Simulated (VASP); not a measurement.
# HfC (Fm-3m) in VASP: a series of runs, part 3 of 7

VASP 6.6.1.

### 29 Equation of state, LDA, 12.19 Å³/atom

Input file INCAR:

```
PREC = Accurate
ENCUT = 250
EDIFF = 1E-7
ISMEAR = -1
SIGMA = 0.15
LREAL = F
LASPH = T
NELM = 100
ALGO = Normal
ISIF = 2
LWAVE = F
LCHARG = F
ADDGRID = F
```

Input file KPOINTS:

```
regular mesh
0
Gamma
  13 13 13
```

Input file POSCAR:

```
HfC
1.0
    0.0000000000      2.3015135458      2.3015135458
    2.3015135458      0.0000000000      2.3015135458
    2.3015135458      2.3015135458      0.0000000000
Hf C
1 1
Direct
    0.5000000000      0.5000000000      0.5000000000
    0.0000000000      0.0000000000      0.0000000000
```

On the command line:

```
> cat potpaw_LDA.64/Hf/POTCAR potpaw_LDA.64/C/POTCAR > POTCAR
> mpirun -np 1 vasp_std > vasp.out
```

Run time: 21 s. Hardware: 1 thread of AMD EPYC, shared host; peak memory 0.08 GiB.

The run converged, but a check on its numbers failed (symmetry, net force, bounds or a known fault of this set-up), so they aren't taken as properties of the crystal.

Caveat: the cutoff lies under the usual one of these potentials, so the numbers hold a large basis-set error.

### 30 Equation of state, LDA, 12.95 Å³/atom

INCAR is that of step 29.

KPOINTS is that of step 29.

Input file POSCAR:

```
HfC
1.0
    0.0000000000      2.3480212992      2.3480212992
    2.3480212992      0.0000000000      2.3480212992
    2.3480212992      2.3480212992      0.0000000000
Hf C
1 1
Direct
    0.5000000000      0.5000000000      0.5000000000
    0.0000000000      0.0000000000      0.0000000000
```

Potentials or basis: VASP PAW LDA potentials, release 64 (Hf, C).

On the command line:

```
> cat potpaw_LDA.64/Hf/POTCAR potpaw_LDA.64/C/POTCAR > POTCAR
> mpirun -np 1 vasp_std > vasp.out
```

Run time: 19 s. Hardware: 1 thread of AMD EPYC, shared host; peak memory 0.08 GiB.

The run converged, but a check on its numbers failed (symmetry, net force, bounds or a known fault of this set-up), so they aren't taken as properties of the crystal.

Caveat: the cutoff lies under the usual one of these potentials, so the numbers hold a large basis-set error; the cell as given lies far from equilibrium.

### 31 Equation of state, LDA, 12.19 Å³/atom

Edit INCAR of step 30 so:

```diff
@@ -1,3 +1,3 @@
 PREC = Accurate
-ENCUT = 250
+ENCUT = 400
 EDIFF = 1E-7
```

Input file KPOINTS:

```
regular mesh
0
Gamma
  11 11 11
```

Input file POSCAR:

```
HfC
1.0
    0.0000000000      2.3015135458      2.3015135458
    2.3015135458      0.0000000000      2.3015135458
    2.3015135458      2.3015135458      0.0000000000
Hf C
1 1
Direct
    0.5000000000      0.5000000000      0.5000000000
    0.0000000000      0.0000000000      0.0000000000
```

On the command line:

```
> cat potpaw_LDA.64/Hf/POTCAR potpaw_LDA.64/C/POTCAR > POTCAR
> mpirun -np 1 vasp_std > vasp.out
```

Run time: 23 s. Hardware: 1 thread of AMD EPYC, shared host; peak memory 0.1 GiB.

The run converged, but some of its settings lie outside the range that counts as converged, so its numbers aren't taken as properties of the crystal.

What came out:

- Free energy: -22.9798 eV
- Band gap on the k mesh: none (metal or under the smearing width)

Caveat: the cutoff is under 1.25 times the usual one of these potentials, so pressure, stress and relaxed cells hold a basis-set (Pulay) error.

### 32 Equation of state, LDA, 12.95 Å³/atom

INCAR is that of step 31.

KPOINTS is that of step 31.

Input file POSCAR:

```
HfC
1.0
    0.0000000000      2.3480212992      2.3480212992
    2.3480212992      0.0000000000      2.3480212992
    2.3480212992      2.3480212992      0.0000000000
Hf C
1 1
Direct
    0.5000000000      0.5000000000      0.5000000000
    0.0000000000      0.0000000000      0.0000000000
```

On the command line:

```
> cat potpaw_LDA.64/Hf/POTCAR potpaw_LDA.64/C/POTCAR > POTCAR
> mpirun -np 1 vasp_std > vasp.out
```

Run time: 26 s. Hardware: 1 thread of AMD EPYC, shared host; peak memory 0.1 GiB.

The run converged, but some of its settings lie outside the range that counts as converged, so its numbers aren't taken as properties of the crystal.

What came out:

```
Free energy            : -22.8731 eV
Band gap on the k mesh : none (metal or under the smearing width)
```

Caveat: the cutoff is under 1.25 times the usual one of these potentials, so pressure, stress and relaxed cells hold a basis-set (Pulay) error.

### 33 Equation of state, LDA, 12.19 Å³/atom

Edit INCAR of step 32 so:

```diff
@@ -1,3 +1,3 @@
 PREC = Accurate
-ENCUT = 400
+ENCUT = 300
 EDIFF = 1E-7
```

Input file KPOINTS:

```
regular mesh
0
Gamma
  13 13 13
```

Input file POSCAR:

```
HfC
1.0
    0.0000000000      2.3015135458      2.3015135458
    2.3015135458      0.0000000000      2.3015135458
    2.3015135458      2.3015135458      0.0000000000
Hf C
1 1
Direct
    0.5000000000      0.5000000000      0.5000000000
    0.0000000000      0.0000000000      0.0000000000
```

Potentials or basis: VASP PAW LDA potentials, release 64 (Hf, C).

On the command line:

```
> cat potpaw_LDA.64/Hf/POTCAR potpaw_LDA.64/C/POTCAR > POTCAR
> mpirun -np 1 vasp_std > vasp.out
```

Wall time 17 s (1 thread of AMD EPYC, shared host); peak memory 0.08 GiB.

The run converged, but a check on its numbers failed (symmetry, net force, bounds or a known fault of this set-up), so they aren't taken as properties of the crystal.

Caveat: the cutoff lies under the usual one of these potentials, so the numbers hold a large basis-set error.

### 34 Equation of state, LDA, 12.95 Å³/atom

INCAR is that of step 33.

KPOINTS is that of step 33.

Input file POSCAR:

```
HfC
1.0
    0.0000000000      2.3480212992      2.3480212992
    2.3480212992      0.0000000000      2.3480212992
    2.3480212992      2.3480212992      0.0000000000
Hf C
1 1
Direct
    0.5000000000      0.5000000000      0.5000000000
    0.0000000000      0.0000000000      0.0000000000
```

On the command line:

```
> cat potpaw_LDA.64/Hf/POTCAR potpaw_LDA.64/C/POTCAR > POTCAR
> mpirun -np 1 vasp_std > vasp.out
```

Run time: 20 s. Hardware: 1 thread of AMD EPYC, shared host; peak memory 0.09 GiB.

The run converged, but a check on its numbers failed (symmetry, net force, bounds or a known fault of this set-up), so they aren't taken as properties of the crystal.

Caveat: the cutoff lies under the usual one of these potentials, so the numbers hold a large basis-set error.

### 35 Equation of state, LDA, 12.19 Å³/atom

Edit INCAR of step 34 so:

```diff
@@ -1,3 +1,3 @@
 PREC = Accurate
-ENCUT = 300
+ENCUT = 450
 EDIFF = 1E-7
```

Input file KPOINTS:

```
regular mesh
0
Gamma
  11 11 11
```

Input file POSCAR:

```
HfC
1.0
    0.0000000000      2.3015135458      2.3015135458
    2.3015135458      0.0000000000      2.3015135458
    2.3015135458      2.3015135458      0.0000000000
Hf C
1 1
Direct
    0.5000000000      0.5000000000      0.5000000000
    0.0000000000      0.0000000000      0.0000000000
```

On the command line:

```
> cat potpaw_LDA.64/Hf/POTCAR potpaw_LDA.64/C/POTCAR > POTCAR
> mpirun -np 1 vasp_std > vasp.out
```

It took 22 s on 1 thread of AMD EPYC, shared host; peak memory 0.1 GiB.

These settings aren't checked as converged: the numbers below hold their error.

Results:

| Quantity | Value |
| --- | --- |
| Free energy | -22.9748 eV |
| Band gap on the k mesh | none (metal or under the smearing width) |

Caveat: the cutoff is under 1.25 times the usual one of these potentials, so pressure, stress and relaxed cells hold a basis-set (Pulay) error.

### 36 Equation of state, LDA, 12.95 Å³/atom

INCAR is that of step 35.

KPOINTS is that of step 35.

Input file POSCAR:

```
HfC
1.0
    0.0000000000      2.3480212992      2.3480212992
    2.3480212992      0.0000000000      2.3480212992
    2.3480212992      2.3480212992      0.0000000000
Hf C
1 1
Direct
    0.5000000000      0.5000000000      0.5000000000
    0.0000000000      0.0000000000      0.0000000000
```

Potentials or basis: VASP PAW LDA potentials, release 64 (Hf, C).

On the command line:

```
> cat potpaw_LDA.64/Hf/POTCAR potpaw_LDA.64/C/POTCAR > POTCAR
> mpirun -np 1 vasp_std > vasp.out
```

It took 21 s on 1 thread of AMD EPYC, shared host; peak memory 0.1 GiB.

These settings aren't checked as converged: the numbers below hold their error.

What came out:

```yaml
Free_energy: -22.8679 eV
Band_gap_on_the_k_mesh: none (metal or under the smearing width)
```

Caveat: the cutoff is under 1.25 times the usual one of these potentials, so pressure, stress and relaxed cells hold a basis-set (Pulay) error.

### 37 Equation of state, LDA, 12.19 Å³/atom

Edit INCAR of step 36 so:

```diff
@@ -1,3 +1,3 @@
 PREC = Accurate
-ENCUT = 450
+ENCUT = 250
 EDIFF = 1E-7
```

Input file KPOINTS:

```
regular mesh
0
Gamma
  15 15 15
```

Input file POSCAR:

```
HfC
1.0
    0.0000000000      2.3015135458      2.3015135458
    2.3015135458      0.0000000000      2.3015135458
    2.3015135458      2.3015135458      0.0000000000
Hf C
1 1
Direct
    0.5000000000      0.5000000000      0.5000000000
    0.0000000000      0.0000000000      0.0000000000
```

On the command line:

```
> cat potpaw_LDA.64/Hf/POTCAR potpaw_LDA.64/C/POTCAR > POTCAR
> mpirun -np 1 vasp_std > vasp.out
```

Run time: 24 s. Hardware: 1 thread of AMD EPYC, shared host; peak memory 0.09 GiB.

The run converged, but a check on its numbers failed (symmetry, net force, bounds or a known fault of this set-up), so they aren't taken as properties of the crystal.

Caveat: the cutoff lies under the usual one of these potentials, so the numbers hold a large basis-set error.

### 38 Equation of state, LDA, 12.95 Å³/atom

INCAR is that of step 37.

KPOINTS is that of step 37.

Input file POSCAR:

```
HfC
1.0
    0.0000000000      2.3480212992      2.3480212992
    2.3480212992      0.0000000000      2.3480212992
    2.3480212992      2.3480212992      0.0000000000
Hf C
1 1
Direct
    0.5000000000      0.5000000000      0.5000000000
    0.0000000000      0.0000000000      0.0000000000
```

On the command line:

```
> cat potpaw_LDA.64/Hf/POTCAR potpaw_LDA.64/C/POTCAR > POTCAR
> mpirun -np 1 vasp_std > vasp.out
```

Wall time 23 s (1 thread of AMD EPYC, shared host); peak memory 0.09 GiB.

The run converged, but a check on its numbers failed (symmetry, net force, bounds or a known fault of this set-up), so they aren't taken as properties of the crystal.

Caveat: the cutoff lies under the usual one of these potentials, so the numbers hold a large basis-set error; the cell as given lies far from equilibrium.

### 39 Equation of state, LDA, 12.19 Å³/atom

Edit INCAR of step 38 so:

```diff
@@ -1,3 +1,3 @@
 PREC = Accurate
-ENCUT = 250
+ENCUT = 550
 EDIFF = 1E-7
```

Input file KPOINTS:

```
regular mesh
0
Gamma
  11 11 11
```

Input file POSCAR:

```
HfC
1.0
    0.0000000000      2.3015135458      2.3015135458
    2.3015135458      0.0000000000      2.3015135458
    2.3015135458      2.3015135458      0.0000000000
Hf C
1 1
Direct
    0.5000000000      0.5000000000      0.5000000000
    0.0000000000      0.0000000000      0.0000000000
```

Potentials or basis: VASP PAW LDA potentials, release 64 (Hf, C).

On the command line:

```
> cat potpaw_LDA.64/Hf/POTCAR potpaw_LDA.64/C/POTCAR > POTCAR
> mpirun -np 1 vasp_std > vasp.out
```

Wall time 33 s (1 thread of AMD EPYC, shared host); peak memory 0.12 GiB.

The run converged, but some of its settings lie outside the range that counts as converged, so its numbers aren't taken as properties of the crystal.

What came out:

| Property | Result |
| --- | --- |
| Free energy | -22.9726 eV |
| Pressure | -4.1 GPa |
| Band gap on the k mesh | none (metal or under the smearing width) |

### 40 Equation of state, LDA, 12.95 Å³/atom

INCAR is that of step 39.

KPOINTS is that of step 39.

Input file POSCAR:

```
HfC
1.0
    0.0000000000      2.3480212992      2.3480212992
    2.3480212992      0.0000000000      2.3480212992
    2.3480212992      2.3480212992      0.0000000000
Hf C
1 1
Direct
    0.5000000000      0.5000000000      0.5000000000
    0.0000000000      0.0000000000      0.0000000000
```

On the command line:

```
> cat potpaw_LDA.64/Hf/POTCAR potpaw_LDA.64/C/POTCAR > POTCAR
> mpirun -np 1 vasp_std > vasp.out
```

It took 33 s on 1 thread of AMD EPYC, shared host; peak memory 0.12 GiB.

These settings aren't checked as converged: the numbers below hold their error.

Results:

* Free energy: -22.8657 eV
* Pressure: -18.0 GPa
* Band gap on the k mesh: none (metal or under the smearing width)

### 41 Equation of state, LDA, 12.19 Å³/atom

Edit INCAR of step 40 so:

```diff
@@ -1,3 +1,3 @@
 PREC = Accurate
-ENCUT = 550
+ENCUT = 300
 EDIFF = 1E-7
```

Input file KPOINTS:

```
regular mesh
0
Gamma
  15 15 15
```

Input file POSCAR:

```
HfC
1.0
    0.0000000000      2.3015135458      2.3015135458
    2.3015135458      0.0000000000      2.3015135458
    2.3015135458      2.3015135458      0.0000000000
Hf C
1 1
Direct
    0.5000000000      0.5000000000      0.5000000000
    0.0000000000      0.0000000000      0.0000000000
```

On the command line:

```
> cat potpaw_LDA.64/Hf/POTCAR potpaw_LDA.64/C/POTCAR > POTCAR
> mpirun -np 1 vasp_std > vasp.out
```

It took 24 s on 1 thread of AMD EPYC, shared host; peak memory 0.09 GiB.

The run converged, but a check on its numbers failed (symmetry, net force, bounds or a known fault of this set-up), so they aren't taken as properties of the crystal.

Caveat: the cutoff lies under the usual one of these potentials, so the numbers hold a large basis-set error.

### 42 Equation of state, LDA, 12.95 Å³/atom

INCAR is that of step 41.

KPOINTS is that of step 41.

Input file POSCAR:

```
HfC
1.0
    0.0000000000      2.3480212992      2.3480212992
    2.3480212992      0.0000000000      2.3480212992
    2.3480212992      2.3480212992      0.0000000000
Hf C
1 1
Direct
    0.5000000000      0.5000000000      0.5000000000
    0.0000000000      0.0000000000      0.0000000000
```

Potentials or basis: VASP PAW LDA potentials, release 64 (Hf, C).

On the command line:

```
> cat potpaw_LDA.64/Hf/POTCAR potpaw_LDA.64/C/POTCAR > POTCAR
> mpirun -np 1 vasp_std > vasp.out
```

Run time: 27 s. Hardware: 1 thread of AMD EPYC, shared host; peak memory 0.09 GiB.

The run converged, but a check on its numbers failed (symmetry, net force, bounds or a known fault of this set-up), so they aren't taken as properties of the crystal.

Caveat: the cutoff lies under the usual one of these potentials, so the numbers hold a large basis-set error.

### 43 Equation of state, LDA, 12.19 Å³/atom

Edit INCAR of step 42 so:

```diff
@@ -1,3 +1,3 @@
 PREC = Accurate
-ENCUT = 300
+ENCUT = 400
 EDIFF = 1E-7
```

Input file KPOINTS:

```
regular mesh
0
Gamma
  13 13 13
```

Input file POSCAR:

```
HfC
1.0
    0.0000000000      2.3015135458      2.3015135458
    2.3015135458      0.0000000000      2.3015135458
    2.3015135458      2.3015135458      0.0000000000
Hf C
1 1
Direct
    0.5000000000      0.5000000000      0.5000000000
    0.0000000000      0.0000000000      0.0000000000
```

On the command line:

```
> cat potpaw_LDA.64/Hf/POTCAR potpaw_LDA.64/C/POTCAR > POTCAR
> mpirun -np 1 vasp_std > vasp.out
```

It took 34 s on 1 thread of AMD EPYC, shared host; peak memory 0.1 GiB.

The run converged, but some of its settings lie outside the range that counts as converged, so its numbers aren't taken as properties of the crystal.

What came out:

```
Free energy            : -22.9804 eV
Band gap on the k mesh : none (metal or under the smearing width)
```

Caveat: the cutoff is under 1.25 times the usual one of these potentials, so pressure, stress and relaxed cells hold a basis-set (Pulay) error.

### 44 Equation of state, LDA, 12.95 Å³/atom

INCAR is that of step 43.

KPOINTS is that of step 43.

Input file POSCAR:

```
HfC
1.0
    0.0000000000      2.3480212992      2.3480212992
    2.3480212992      0.0000000000      2.3480212992
    2.3480212992      2.3480212992      0.0000000000
Hf C
1 1
Direct
    0.5000000000      0.5000000000      0.5000000000
    0.0000000000      0.0000000000      0.0000000000
```

On the command line:

```
> cat potpaw_LDA.64/Hf/POTCAR potpaw_LDA.64/C/POTCAR > POTCAR
> mpirun -np 1 vasp_std > vasp.out
```

Run time: 30 s. Hardware: 1 thread of AMD EPYC, shared host; peak memory 0.11 GiB.

These settings aren't checked as converged: the numbers below hold their error.

Results:

* Free energy: -22.8734 eV
* Band gap on the k mesh: none (metal or under the smearing width)

Caveat: the cutoff is under 1.25 times the usual one of these potentials, so pressure, stress and relaxed cells hold a basis-set (Pulay) error.

### 45 Equation of state, LDA, 12.19 Å³/atom

Edit INCAR of step 44 so:

```diff
@@ -1,3 +1,3 @@
 PREC = Accurate
-ENCUT = 400
+ENCUT = 450
 EDIFF = 1E-7
```

KPOINTS is that of step 44.

Input file POSCAR:

```
HfC
1.0
    0.0000000000      2.3015135458      2.3015135458
    2.3015135458      0.0000000000      2.3015135458
    2.3015135458      2.3015135458      0.0000000000
Hf C
1 1
Direct
    0.5000000000      0.5000000000      0.5000000000
    0.0000000000      0.0000000000      0.0000000000
```

Potentials or basis: VASP PAW LDA potentials, release 64 (Hf, C).

On the command line:

```
> cat potpaw_LDA.64/Hf/POTCAR potpaw_LDA.64/C/POTCAR > POTCAR
> mpirun -np 1 vasp_std > vasp.out
```

Run time: 30 s. Hardware: 1 thread of AMD EPYC, shared host; peak memory 0.1 GiB.

The run converged, but some of its settings lie outside the range that counts as converged, so its numbers aren't taken as properties of the crystal.

What came out:

```yaml
Free_energy: -22.9755 eV
Band_gap_on_the_k_mesh: none (metal or under the smearing width)
```

Caveat: the cutoff is under 1.25 times the usual one of these potentials, so pressure, stress and relaxed cells hold a basis-set (Pulay) error.

### 46 Equation of state, LDA, 12.95 Å³/atom

INCAR is that of step 45.

KPOINTS is that of step 45.

Input file POSCAR:

```
HfC
1.0
    0.0000000000      2.3480212992      2.3480212992
    2.3480212992      0.0000000000      2.3480212992
    2.3480212992      2.3480212992      0.0000000000
Hf C
1 1
Direct
    0.5000000000      0.5000000000      0.5000000000
    0.0000000000      0.0000000000      0.0000000000
```

On the command line:

```
> cat potpaw_LDA.64/Hf/POTCAR potpaw_LDA.64/C/POTCAR > POTCAR
> mpirun -np 1 vasp_std > vasp.out
```

It took 31 s on 1 thread of AMD EPYC, shared host; peak memory 0.11 GiB.

The run converged, but some of its settings lie outside the range that counts as converged, so its numbers aren't taken as properties of the crystal.

What came out:

| Quantity | Value |
| --- | --- |
| Free energy | -22.8683 eV |
| Band gap on the k mesh | none (metal or under the smearing width) |

Caveat: the cutoff is under 1.25 times the usual one of these potentials, so pressure, stress and relaxed cells hold a basis-set (Pulay) error.

### 47 Equation of state, LDA, 12.19 Å³/atom

Edit INCAR of step 46 so:

```diff
@@ -4,3 +4,3 @@
 ISMEAR = -1
-SIGMA = 0.15
+SIGMA = 0.4
 LREAL = F
```

KPOINTS is that of step 46.

Input file POSCAR:

```
HfC
1.0
    0.0000000000      2.3015135458      2.3015135458
    2.3015135458      0.0000000000      2.3015135458
    2.3015135458      2.3015135458      0.0000000000
Hf C
1 1
Direct
    0.5000000000      0.5000000000      0.5000000000
    0.0000000000      0.0000000000      0.0000000000
```

On the command line:

```
> cat potpaw_LDA.64/Hf/POTCAR potpaw_LDA.64/C/POTCAR > POTCAR
> mpirun -np 1 vasp_std > vasp.out
```

Run time: 32 s. Hardware: 1 thread of AMD EPYC, shared host; peak memory 0.1 GiB.

These settings aren't checked as converged: the numbers below hold their error.

Results:

```
Free energy            : -23.0589 eV
Band gap on the k mesh : none (metal or under the smearing width)
```

Caveat: the cutoff is under 1.25 times the usual one of these potentials, so pressure, stress and relaxed cells hold a basis-set (Pulay) error.

### 48 Equation of state, LDA, 12.95 Å³/atom

INCAR is that of step 47.

KPOINTS is that of step 47.

Input file POSCAR:

```
HfC
1.0
    0.0000000000      2.3480212992      2.3480212992
    2.3480212992      0.0000000000      2.3480212992
    2.3480212992      2.3480212992      0.0000000000
Hf C
1 1
Direct
    0.5000000000      0.5000000000      0.5000000000
    0.0000000000      0.0000000000      0.0000000000
```

Potentials or basis: VASP PAW LDA potentials, release 64 (Hf, C).

On the command line:

```
> cat potpaw_LDA.64/Hf/POTCAR potpaw_LDA.64/C/POTCAR > POTCAR
> mpirun -np 1 vasp_std > vasp.out
```

It took 33 s on 1 thread of AMD EPYC, shared host; peak memory 0.1 GiB.

These settings aren't checked as converged: the numbers below hold their error.

What came out:

```
Free energy            : -22.9565 eV
Band gap on the k mesh : none (metal or under the smearing width)
```

Caveat: the cutoff is under 1.25 times the usual one of these potentials, so pressure, stress and relaxed cells hold a basis-set (Pulay) error.

### 49 Equation of state, LDA, 12.19 Å³/atom

Edit INCAR of step 48 so:

```diff
@@ -4,3 +4,3 @@
 ISMEAR = -1
-SIGMA = 0.4
+SIGMA = 0.2
 LREAL = F
```

KPOINTS is that of step 48.

Input file POSCAR:

```
HfC
1.0
    0.0000000000      2.3015135458      2.3015135458
    2.3015135458      0.0000000000      2.3015135458
    2.3015135458      2.3015135458      0.0000000000
Hf C
1 1
Direct
    0.5000000000      0.5000000000      0.5000000000
    0.0000000000      0.0000000000      0.0000000000
```

On the command line:

```
> cat potpaw_LDA.64/Hf/POTCAR potpaw_LDA.64/C/POTCAR > POTCAR
> mpirun -np 1 vasp_std > vasp.out
```

Wall time 28 s (1 thread of AMD EPYC, shared host); peak memory 0.11 GiB.

The run converged, but some of its settings lie outside the range that counts as converged, so its numbers aren't taken as properties of the crystal.

What came out:

```yaml
Free_energy: -22.9846 eV
Band_gap_on_the_k_mesh: none (metal or under the smearing width)
```

Caveat: the cutoff is under 1.25 times the usual one of these potentials, so pressure, stress and relaxed cells hold a basis-set (Pulay) error.

[end of part 3 of 7]
